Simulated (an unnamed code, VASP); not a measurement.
## WS2 (Tungstenite): VASP beside the unnamed code

Aim: how closely do two programs agree when they are given the same cell, functional and k mesh? The cell comes out of the VASP series on this material, whose earlier steps may have relaxed, scaled or displaced it; both programs get it as it stands.

Program: the unnamed code. Level of theory: plane waves, with VASP 6.6.1 beside it; relaxation of cell and atoms at r2SCAN and zone-centre phonons at r2SCAN. Results are calculated unless marked as measured.

## (1) Set-up

It takes space group P6_3/mmc (No. 194, hexagonal). The conventional cell has a = 3.176 Å, b = 3.176 Å, c = 12.972 Å, α = 90.00°, β = 90.00°, γ = 120.00°. Nearest to W lie 6 S at 2.41 Å. Nearest to S lie 3 W at 2.41 Å. Farther neighbours and most contacts between anions are not listed.

Structure file:

```xyz
6
Lattice="3.1758 0.0000 0.0000 -1.5879 2.7503 0.0000 0.0000 0.0000 12.9718" Properties=species:S:1:pos:R:3 pbc="T T T"
W     0.0000    1.8335    3.2430
W     1.5879    0.9168    9.7289
S     0.0000    1.8335    8.1705
S     1.5879    0.9168    1.6846
S     0.0000    1.8335   11.2872
S     1.5879    0.9168    4.8013
```

## (2) VASP: relaxation of cell and atoms, r2SCAN

The relaxed volume is the usual yardstick between codes: its relative difference is about their pressure difference at one cell divided by the bulk modulus.

Lines of VASP's logs that name or quote its potential files are left out.

INCAR

```
SYSTEM = WS2
PREC = Accurate
ENCUT = 400
EDIFF = 1E-06
NELM = 100
ISMEAR = 0
SIGMA = 0.05
LREAL = .FALSE.
ALGO = Normal
METAGGA = R2SCAN
LASPH = .TRUE.
NBANDS = 24
LORBIT = 11
LWAVE = .FALSE.
LCHARG = .FALSE.
KPAR = 4
IBRION = 2
NSW = 60
ISIF = 3
EDIFFG = -0.01
```

POSCAR

```
WS2
1.0
    3.1757954170      0.0000000000      0.0000000000
   -1.5878977085      2.7503195083      0.0000000000
    0.0000000000      0.0000000000     12.9718015124
W S
2 4
Direct
    0.3333333333      0.6666666667      0.2500000000
    0.6666666667      0.3333333333      0.7500000000
    0.3333333333      0.6666666667      0.6298629521
    0.6666666667      0.3333333333      0.1298629521
    0.3333333333      0.6666666667      0.8701370479
    0.6666666667      0.3333333333      0.3701370479
```

KPOINTS

```
Automatic mesh
0
Gamma
8 8 2
0 0 0
```

Potentials, in the order of the species: W and S (PBE family, release 64).

Launch:

```sh
$ mpirun -np 4 vasp_std
```

Numbers of over 12 decimals in the logs are rounded to 6 here.

Log:

```text
[banner, memory and clock lines left out]
running    4 mpi-ranks, on    1 nodes
 distrk:  each k-point on    1 cores,    4 groups
 distr:  one band on    1 cores,    1 groups

 POSCAR found type information on POSCAR W S
 POSCAR found :  2 types and       6 ions
|                                                                             |
|               ----> ADVICE to this user running VASP <----                  |
|                                                                             |
|     You enforced a specific xc type in the INCAR file but a different       |
|     [... a line on the potential file left out ...]
|     I HOPE YOU KNOW WHAT YOU ARE DOING!                                     |
|                                                                             |

 LDA part: xc-table for (None), standard interpolation
 POSCAR, INCAR and KPOINTS ok, starting setup
 FFT: planning ... GRIDC
 FFT: planning ... GRID_SOFT
 FFT: planning ... GRID
 WAVECAR not read
 entering main loop
       N       E                     dE             d eps       ncg     rms          rms(c)
DAV:   1     0.660457406124E+02    0.66046E+02   -0.14400E+04   960   0.111E+03
DAV:   2    -0.134826058992E+03   -0.20087E+03   -0.19310E+03  1352   0.254E+02
DAV:   3    -0.146890821822E+03   -0.12065E+02   -0.11994E+02  1280   0.639E+01
DAV:   4    -0.147156508990E+03   -0.26569E+00   -0.26517E+00  1312   0.103E+01
DAV:   5    -0.147161992300E+03   -0.54833E-02   -0.54793E-02  1328   0.138E+00    0.369E+01
DAV:   6    -0.140562622500E+03    0.65994E+01   -0.11633E+01  1336   0.178E+01    0.193E+01
DAV:   7    -0.140445786449E+03    0.11684E+00   -0.32362E+00  1320   0.113E+01    0.101E+01
DAV:   8    -0.140357285753E+03    0.88501E-01   -0.47569E-01  1336   0.434E+00    0.106E+00
DAV:   9    -0.140351697670E+03    0.55881E-02   -0.59472E-02  1288   0.143E+00    0.612E-01
DAV:  10    -0.140352277967E+03   -0.58030E-03   -0.13060E-02  1224   0.683E-01    0.524E-01
DAV:  11    -0.140352370990E+03   -0.93023E-04   -0.71034E-04  1256   0.165E-01    0.420E-01
DAV:  12    -0.140352474573E+03   -0.10358E-03   -0.38170E-04  1224   0.124E-01    0.367E-02
DAV:  13    -0.140352480008E+03   -0.54350E-05   -0.51296E-05  1224   0.505E-02    0.530E-02
DAV:  14    -0.140352480073E+03   -0.65188E-07   -0.30635E-06  1056   0.122E-02
   1 F= -.14035248E+03 E0= -.14035248E+03  d E =-.140352E+03
 curvature:   0.00 expect dE= 0.000E+00 dE for cont linesearch  0.000E+00
 trial: gam= 0.00000 g(F)=  0.921E-06 g(S)=  0.217E-04 ort = 0.000E+00 (trialstep = 0.100E+01)
 search vector abs. value=  0.226E-04
 reached required accuracy - stopping structural energy minimisation
```

Parts of OUTCAR (step 2):

```text
ion  position               nearest neighbor table
   1  0.333  0.667  0.250-   4 2.41   6 2.41   4 2.41   6 2.41   4 2.41   6 2.41
   2  0.667  0.333  0.750-   3 2.41   5 2.41   3 2.41   5 2.41   3 2.41   5 2.41
   3  0.333  0.667  0.630-   2 2.41   2 2.41   2 2.41
   4  0.667  0.333  0.130-   1 2.41   1 2.41   1 2.41
   5  0.333  0.667  0.870-   2 2.41   2 2.41   2 2.41
   6  0.667  0.333  0.370-   1 2.41   1 2.41   1 2.41

  LATTYP: Found a hexagonal cell.
 ALAT       =     3.1757954170
 C/A-ratio  =     4.0845834851

 Subroutine GETGRP returns: Found 24 space group operations
 (whereof 12 operations were pure point group operations)

The static configuration has the point symmetry D_3d.
 The point group associated with its full space group is D_6h.

 Found     20 irreducible k-points:

   k-points           NKPTS =     20   k-points in BZ     NKDIM =     20   number of bands    NBANDS=     24

   dimension x,y,z NGX =    24 NGY =   24 NGZ =   90
   dimension x,y,z NGXF=    48 NGYF=   48 NGZF=  180

   ENCUT  =  400.0 eV  29.40 Ry    5.42 a.u.   5.18  5.18 21.15*2*pi/ulx,y,z

   NELECT =      36.0000    total number of electrons

 k-points in reciprocal lattice and weights: Automatic mesh
   0.00000000  0.00000000  0.00000000       0.008
   0.12500000  0.00000000  0.00000000       0.047
   0.25000000  0.00000000  0.00000000       0.047
   0.37500000  0.00000000  0.00000000       0.047
   0.50000000  0.00000000  0.00000000       0.023
   0.12500000  0.12500000  0.00000000       0.047
   0.25000000  0.12500000  0.00000000       0.094
   0.37500000  0.12500000  0.00000000       0.094
   0.25000000  0.25000000  0.00000000       0.047
[...]
0.25000000  0.25000000  0.50000000       0.047
   0.37500000  0.25000000  0.50000000       0.047

 average (electrostatic) potential at core
       1 -46.4314       2 -46.4314       3 -89.4845       4 -89.4845       5 -89.4845
       6 -89.4845

 E-fermi :   5.6173

 k-point     1 :       0.0000    0.0000    0.0000
  band No.  band energies     occupation
    ...
     14       3.1134      2.00000
     15       3.1134      2.00000
     16       3.5648      2.00000
     17       4.4522      2.00000
     18       5.3985      2.00000
     19       7.9551      0.00000
     20       7.9555      0.00000
     21       7.9620      0.00000
     22       7.9621      0.00000
     23       8.0730      0.00000
    ...

 k-point     2 :       0.1250    0.0000    0.0000
  band No.  band energies     occupation
    ...
     14       2.7305      2.00000
     15       3.1729      2.00000
     16       3.8810      2.00000
     17       4.4117      2.00000
     18       4.9869      2.00000
     19       7.5168      0.00000
     20       7.8168      0.00000
     21       7.8385      0.00000
     22       7.8805      0.00000
     23       7.9478      0.00000
    ...

 k-point     3 :       0.2500    0.0000    0.0000
  band No.  band energies     occupation
    ...
     14       2.7067      2.00000
     15       2.8711      2.00000
     16       3.4594      2.00000
     17       3.9318      2.00000
     18       4.0246      2.00000
     19       7.0743      0.00000
     20       7.5252      0.00000
     21       7.6417      0.00000
     22       7.8409      0.00000
     23       8.1404      0.00000
    ...

  Total       -0.0052188     -0.0052188      0.0514019      0.0000000     -0.0000000      0.0000000
  in kB       -0.0737982     -0.0737982      0.7268647      0.0000000     -0.0000000      0.0000000
  external PRESSURE =       0.1930895 kB  Pullay stress =       0.0000000 kB

  energy-cutoff  :      400.00
  volume of cell :      113.30
      direct lattice vectors                 reciprocal lattice vectors
     3.175795417  0.000000000  0.000000000     0.314881744  0.181797060  0.000000000
    -1.587897708  2.750319508  0.000000000     0.000000000  0.363594120  0.000000000
     0.000000000  0.000000000 12.971801512     0.000000000  0.000000000  0.077090295

 POSITION                                       TOTAL-FORCE (eV/Angst)
 -----------------------------------------------------------------------------------
     -0.00000      1.83355      3.24295         0.000000      0.000000      0.000000
      1.58790      0.91677      9.72885         0.000000      0.000000      0.000000
     -0.00000      1.83355      8.17046         0.000000      0.000000      0.002185
      1.58790      0.91677      1.68456        -0.000000     -0.000000      0.002185
     -0.00000      1.83355     11.28725         0.000000     -0.000000     -0.002185
      1.58790      0.91677      4.80134        -0.000000     -0.000000     -0.002185
 -----------------------------------------------------------------------------------
    total drift:                                0.000000     -0.000000      0.000000

  FREE ENERGIE OF THE ION-ELECTRON SYSTEM (eV)
  ---------------------------------------------------
  free  energy   TOTEN  =      -140.3524800729 eV

  energy  without entropy=     -140.3524800729  energy(sigma->0) =     -140.35248007

 reached required accuracy - stopping structural energy minimisation

 total charge
# of ion       s       p       d       tot
------------------------------------------
    1        0.545   0.719   4.262   5.526
    2        0.545   0.719   4.262   5.526
    3        1.351   2.385   0.000   3.735
    4        1.351   2.385   0.000   3.735
    5        1.351   2.385   0.000   3.735
    6        1.351   2.385   0.000   3.735
--------------------------------------------------
tot          6.492  10.977   8.525  25.994

[... 3 further parts left out ...]
```

The bonds form layers, held to each other by dispersion, which r2SCAN holds only at short range, so the spacing between them may come out too wide. The run keeps the 24 symmetry operations of its start, so it cannot find a distortion of lower symmetry.

## (3) the unnamed code: relaxation of cell and atoms, r2SCAN

The unnamed code runs on its default PAW (the set named soft_2) files.

The same cell, functional, mesh and smearing now go to the unnamed code, which takes its cutoff from its data sets.

input.yaml

```yaml
crystal:
  lattice:
    - [3.175795417, 0.0, 0.0]
    - [-1.5878977085, 2.7503195083, 0.0]
    - [0.0, 0.0, 12.9718015124]
  atoms:
    - { symbol: W, position: [0.3333333333, 0.6666666667, 0.25] }
    - { symbol: W, position: [0.6666666667, 0.3333333333, 0.75] }
    - { symbol: S, position: [0.3333333333, 0.6666666667, 0.6298629521] }
    - { symbol: S, position: [0.6666666667, 0.3333333333, 0.1298629521] }
    - { symbol: S, position: [0.3333333333, 0.6666666667, 0.8701370479] }
    - { symbol: S, position: [0.6666666667, 0.3333333333, 0.3701370479] }
hamiltonian:
  xc: r2scan
  pseudopotentials: { kind: paw }
kpoints:
  mp_grid: { grid: [8, 8, 2] }
scf:
  occupations: { method: gaussian, width: 0.05 }
relax:
  f_tol: 0.01
  max_steps: 60
  cell: { stress_tol: 0.05 }
output:
  forces: true
  stress: true
  write_density: true
  write_potential: true
  elf: true
  volumetric_format: npy
```

Launch:

```sh
$ dft run input.yaml --threads 4 --pin off --max-ram 9216MiB --backend cpu --events-out ev --progress --plain --runs-dir out
```

Log:

```text
Engine: dft, aarch64-unknown-linux-gnu
Pseudopotentials: kind: paw
Pseudopotential: W, paw, valence charge 14, recommended cutoff 500 eV (meta_gga), W.paw
Pseudopotential: S, paw, valence charge 6, recommended cutoff 500 eV (meta_gga), S.paw
Functional definition: r2SCAN
  parameter k0 = 0.174
  parameter k1 = 0.065
  parameter a1 = 4.9479
  exchange = r2scan_x(k0 = k0, k1 = k1, a1 = a1)
  correlation = r2scan_c
Crystal: 6 atoms, lattice volume = 113.302 Å³
Basis set: ecut = 500 eV, 2873 PW (Γ), exchange–correlation on 96×96×384 points (64 copies of the dense FFT grid, shifted against one another)
Bands: 32, of which v1, the nominal top of the filled ones, is band 26 counted from 1 (25 counted from 0)
Symmetry: 24 space group operations
Space group: P63/mmc (ITA 194), of the structure as read, at distance tolerance 4.8e-5 Å
k-points: 20 of 128
Non-local potential: W, projectors of the file, l = 0: 3, l = 1: 2, l = 2: 2, l = 3: 1
Non-local potential: S, projectors of the file, l = 0: 2, l = 1: 2, l = 2: 2
PAW form: soft (Blöchl's): semilocal exchange-correlation on the pseudo side does not see the compensation charge
PAW frozen core: W, regenerated for the run's functional (the file was generated under x = pbe(κ = 0.804, μ = 0.219515), c = pbe(β = 0.066725))
PAW frozen core: S, regenerated for the run's functional (the file was generated under x = pbe(κ = 0.804, μ = 0.219515), c = pbe(β = 0.066725))
PAW one-centre angular grid: W, 590 points (default); XC on 160 Gauss nodes
PAW one-centre angular grid: S, 302 points (default); XC on 160 Gauss nodes
Initial density: superposition of atomic densities (neutral atoms: chi_scale 0, normalization atom), corrected by the library's trained network
Initial wavefunctions: pseudopotential atomic-orbital guess
Functional: x = r2scan, c = r2scan; τ floored in thin density (d = 2e-4 eV/Å³)
SCF iter   1: F=—  HF=-24423.160434 eV  |F-HF|=—  |Δ(HF+E_count)|=         —  Δρ=7.92e-3  dr2=5.57e-2  dr2_τ=1.69e-1  ethr=1.77e-3  ⟨swp⟩=6.3  Hψ=3020  notcnv=0
preconditioner: auto → Resta (q_TF=auto, 2.396 Å⁻¹)  ε∞=6.6  [insulator: Δε(μ)=1.476 eV  Ē_g=8.827 eV  σ=0.050 eV  W_gap=1.00  n_scr=26 (ndim 8)  ℏωp=20.9 eV  f_vac=0.046  D(μ)=0.00/eV (n_scr^D=0)  ε∞_Penn≈6.6]
SCF iter   2: F=—  HF=-24423.296825 eV  |F-HF|=—  |Δ(HF+E_count)|=   1.36e-1  Δρ=4.51e-3  dr2=1.38e-2  dr2_τ=2.59e-3  ethr=1.07e-4  ⟨swp⟩=2.0  Hψ=1252  notcnv=0  defer=29
SCF iter   3: F=—  HF=-24423.300869 eV  |F-HF|=—  |Δ(HF+E_count)|=   4.04e-3  Δρ=2.67e-3  dr2=3.39e-3  dr2_τ=3.74e-4  ethr=2.65e-5  ⟨swp⟩=2.2  Hψ=844  notcnv=0  defer=29
SCF iter   4: F=—  HF=-24423.304465 eV  |F-HF|=—  |Δ(HF+E_count)|=   3.60e-3  Δρ=2.14e-4  dr2=4.90e-5  dr2_τ=6.20e-6  ethr=6.52e-6  ⟨swp⟩=2.2  Hψ=1082  notcnv=0  defer=29
SCF iter   5: F=—  HF=-24423.304491 eV  |F-HF|=—  |Δ(HF+E_count)|=   2.55e-5  Δρ=6.48e-5  dr2=1.01e-5  dr2_τ=4.13e-7  ethr=9.43e-8  ⟨swp⟩=2.1  Hψ=936  notcnv=0  defer=29
SCF iter   6: F=—  HF=-24423.304495 eV  |F-HF|=—  |Δ(HF+E_count)|=   3.69e-6  Δρ=1.67e-5  dr2=7.29e-7  dr2_τ=1.69e-8  ethr=1.94e-8  ⟨swp⟩=2.0  Hψ=951  notcnv=0  defer=29
SCF iter   7: F=-24423.304495 eV  HF=-24423.304495 eV  |F-HF|=6.12e-9  |Δ(HF+E_count)|=   2.36e-7  Δρ=3.48e-6  dr2=1.23e-8  dr2_τ=1.19e-9  ethr=1.92e-10  ⟨swp⟩=10.1  Hψ=4582  notcnv=0
SCF 1 converged in 7 iterations: F = -24423.304495 eV  dr2 = 1.23e-8
  greatest PAW one-centre occupation: 0.999 electrons in one spin orbital (limit 2), on the W atom at site 1 (counted from 0), in its partial waves of l = 0
relax step   1: F+E_penalty+E_count = -24423.30449491 eV  Δ(F+E_penalty+E_count) = +0.000e0 eV  max|allowed force component| = 5.770e-2 eV/Å  Δτ_max = 0.0000 Å  P = +0.727 GPa  Ω = 113.302 Å³  (7 SCF iters, dr2 threshold 1.00e-7 eV, accepted)
[...]
relax step   2: F+E_penalty+E_count = -24423.30380007 eV  Δ(F+E_penalty+E_count) = +6.948e-4 eV  max|allowed force component| = 2.892e-2 eV/Å  Δτ_max = 0.0107 Å  P = -0.401 GPa  Ω = 114.905 Å³  energy of the carried Pulay correction = -4.141e-4 eV  (6 SCF iters, dr2 threshold 6.00e-7 eV, rejected (line search))
[...]
relax step   3: F+E_penalty+E_count = -24423.30564161 eV  Δ(F+E_penalty+E_count) = -1.147e-3 eV  max|allowed force component| = 9.554e-3 eV/Å  Δτ_max = 0.0031 Å  P = +0.110 GPa  Ω = 113.965 Å³  energy of the carried Pulay correction = -1.720e-4 eV  (8 SCF iters, accepted)
[...]
relax step   4: F+E_penalty+E_count = -24423.30571512 eV  Δ(F+E_penalty+E_count) = -7.351e-5 eV  max|allowed force component| = 1.218e-3 eV/Å  Δτ_max = 0.0042 Å  P = +0.003 GPa  Ω = 114.340 Å³  energy of the carried Pulay correction = -2.688e-4 eV  (6 SCF iters, dr2 threshold 9.11e-8 eV, accepted)
[...]
relax step   5: F+E_penalty+E_count = -24423.30570566 eV  Δ(F+E_penalty+E_count) = +9.464e-6 eV  max|allowed force component| = 1.828e-4 eV/Å  Δτ_max = 0.0027 Å  P = +0.002 GPa  Ω = 114.531 Å³  energy of the carried Pulay correction = -3.180e-4 eV  (7 SCF iters, dr2 threshold 7.96e-9 eV, accepted)
[...]
relax step   6: F+E_penalty+E_count = -24423.30603500 eV  Δ(F+E_penalty+E_count) = -3.293e-4 eV  max|allowed force component| = 2.033e-4 eV/Å  Δτ_max = 0.0000 Å  P = +0.003 GPa  Ω = 114.531 Å³  stress off target by 7.90e-3 GPa  SCF on the basis re-selected at this cell (its energy is not comparable with the rows above)  (5 SCF iters)
basis re-selected at this cell: Δ(F+E_penalty+E_count) = -3.293e-4 eV, ΔP = +0.001 GPa vs the last step (what re-selecting the basis moved, of the pressure what is left beyond the Pulay correction that the steps carried, after the strain that the cell walked since its last selection, with what the two solves' SCF thresholds leave and, on support functions, any second-order correction that the steps lacked; it is no m [...]
SCF converged after 5 iterations
Free energy (F): -24423.306035 eV
Harris-Foulkes:  -24423.306035 eV  (|F-HF|=7.28e-12)
Internal energy: -24423.306035 eV  (E = F + TS)
E sigma→0 (E₀):  -24423.306035 eV
Fermi energy:    11.020520 eV
--- Per-component energies (eV) ---
  E_band       = -475.057770
  E_kinetic    = 1332.608368
  E_local      = -4051.674276  (includes V_loc(G=0)·N_el)
  E_nonlocal   = 115.463403
  E_hartree    = 1635.369430
  E_xc         = -866.382962
  E_vxc        = -899.652305  (∫ρ·V_xc dr)
  E_paw        = -19624.361490  (= ΣΔE_a)
  E_vpaw       = -287.144112  (= ΣTr[D̂ρ^β])
  E_aug_tail   = -0.000096  (compensation charges beyond the density's cutoff)
  E_vtau       = 44.602110  (kinetic-family band-sum trace: ∫τ·v_τ [+ j·A + Jᵃ·Aᵃ] dr)
  E_ewald      = -2962.713447
  E_core_change = -1.614965  (= ΣΔE_core)
  E_smearing   = -0.000000  (= −TS)
  E_closure    = 0.000000  (closes the sum)
  Σ components = -24423.306035   (vs F -24423.306035, Δ=0.00e0)
--- Forces (eV/Å), atoms counted from 1 ---
  atom   1  W      0.00000000     0.00000000     0.00000000
  atom   2  W      0.00000000    -0.00000000    -0.00000000
  atom   3  S     -0.00000000     0.00000000     0.00020329
  atom   4  S      0.00000000    -0.00000000     0.00020329
  atom   5  S     -0.00000000     0.00000000    -0.00020329
  atom   6  S      0.00000000    -0.00000000    -0.00020329
  max |Σ_I F_I| component: 2.31e-18 eV/Å
--- Stress (GPa, compression-positive) ---
        0.000565       0.000000      -0.000000
       -0.000000       0.000565      -0.000000
       -0.000000      -0.000000       0.007899
  P = ⅓ Tr σ = 0.0030 GPa (0.030 kbar)
--- Band table (eV; the first three rows and the last of 20) ---
  k-point 0: bands = [... 22 lower, 7.9681, 8.3779, 9.3475, 10.2663, 12.8099, 12.8099, 12.8149, 12.8149, ... 2 higher]
  k-point 1: bands = [... 22 lower, 7.9572, 7.9572, 9.9556, 9.9556, 12.8100, 12.8100, 12.8100, 12.8100, ... 2 higher]
  k-point 2: bands = [... 22 lower, 8.0331, 8.7126, 9.3029, 9.8619, 12.3699, 12.6777, 12.6973, 12.7309, ... 2 higher]
  k-point 19: bands = [... 22 lower, 7.3279, 7.3279, 9.5200, 9.5200, 11.9173, 11.9173, 13.3667, 13.3667, ... 2 higher]
--- Relaxed structure (5 steps of the walk, 4 accepted, 1 SCFs on fresh bases) ---
  F+E_penalty+E_count = -24423.30603500 eV   max|allowed force component| = 2.033e-4 eV/Å   (the final SCF, on the basis selected at the relaxed cell)
  cell:  # Å, volume = 114.5307 Å³
    - [3.181625, 0, 0]
    - [-1.590813, 2.755368, 0]
    - [0, 0.0, 13.064510]
  atoms:
    - { symbol: W, position: [0.333333, 0.666667, 0.250000] }
    - { symbol: W, position: [0.666667, 0.333333, 0.750000] }
    - { symbol: S, position: [0.333333, 0.666667, 0.630632] }
    - { symbol: S, position: [0.666667, 0.333333, 0.130632] }
    - { symbol: S, position: [0.333333, 0.666667, 0.869368] }
    - { symbol: S, position: [0.666667, 0.333333, 0.369368] }
```

Run time: 13 s. Hardware: 4 threads of Arm Neoverse V2, shared host; peak memory 0.69 GiB.

## (4) Differences

Known differences besides the PAW data sets themselves: VASP keeps PBE cores, the unnamed code makes them for the functional; both relaxations stop at a tolerance, which leaves soft axes loose, and VASP keeps its plane-wave basis; the data sets hold 52 valence electrons in the unnamed code (default PAW (the set named soft_2) files) and 36 in VASP; the cutoff is 500 eV in the unnamed code and 400 eV in VASP; the unnamed code adds a Pulay correction to the stress that steers its cell, VASP none. Total energies have different zeros and are not compared.

Compared:

```csv
quantity,unnamed code,VASP,difference
volume (Å³),114.53,113.30,+1.08 %
"edge a after relaxation, in the typed setting (Å)",3.182,3.176,+0.18 %
"edge c after relaxation, in the typed setting (Å)",13.065,12.972,+0.71 %
```

The walks stopped with 0.00 GPa left in the unnamed code and 0.02 GPa in VASP; each walk ends within a tolerance, so the volume difference is uncertain by about these residues over the bulk modulus, most in soft cells.

[end of part 1 of 2]

[Lines on the potential files, build, host, timing and source positions are cut from VASP's logs without a mark.]

[Logs are printed without paths, hosts, clocks, repeated set-up lines and the standing remarks that a program may print on its own settings, such as how far it seeks lower states.]

[Hosts, paths, dates, database ids (printed as entryN), source tags and the programs' standing remarks are cut or masked in the printed files.]
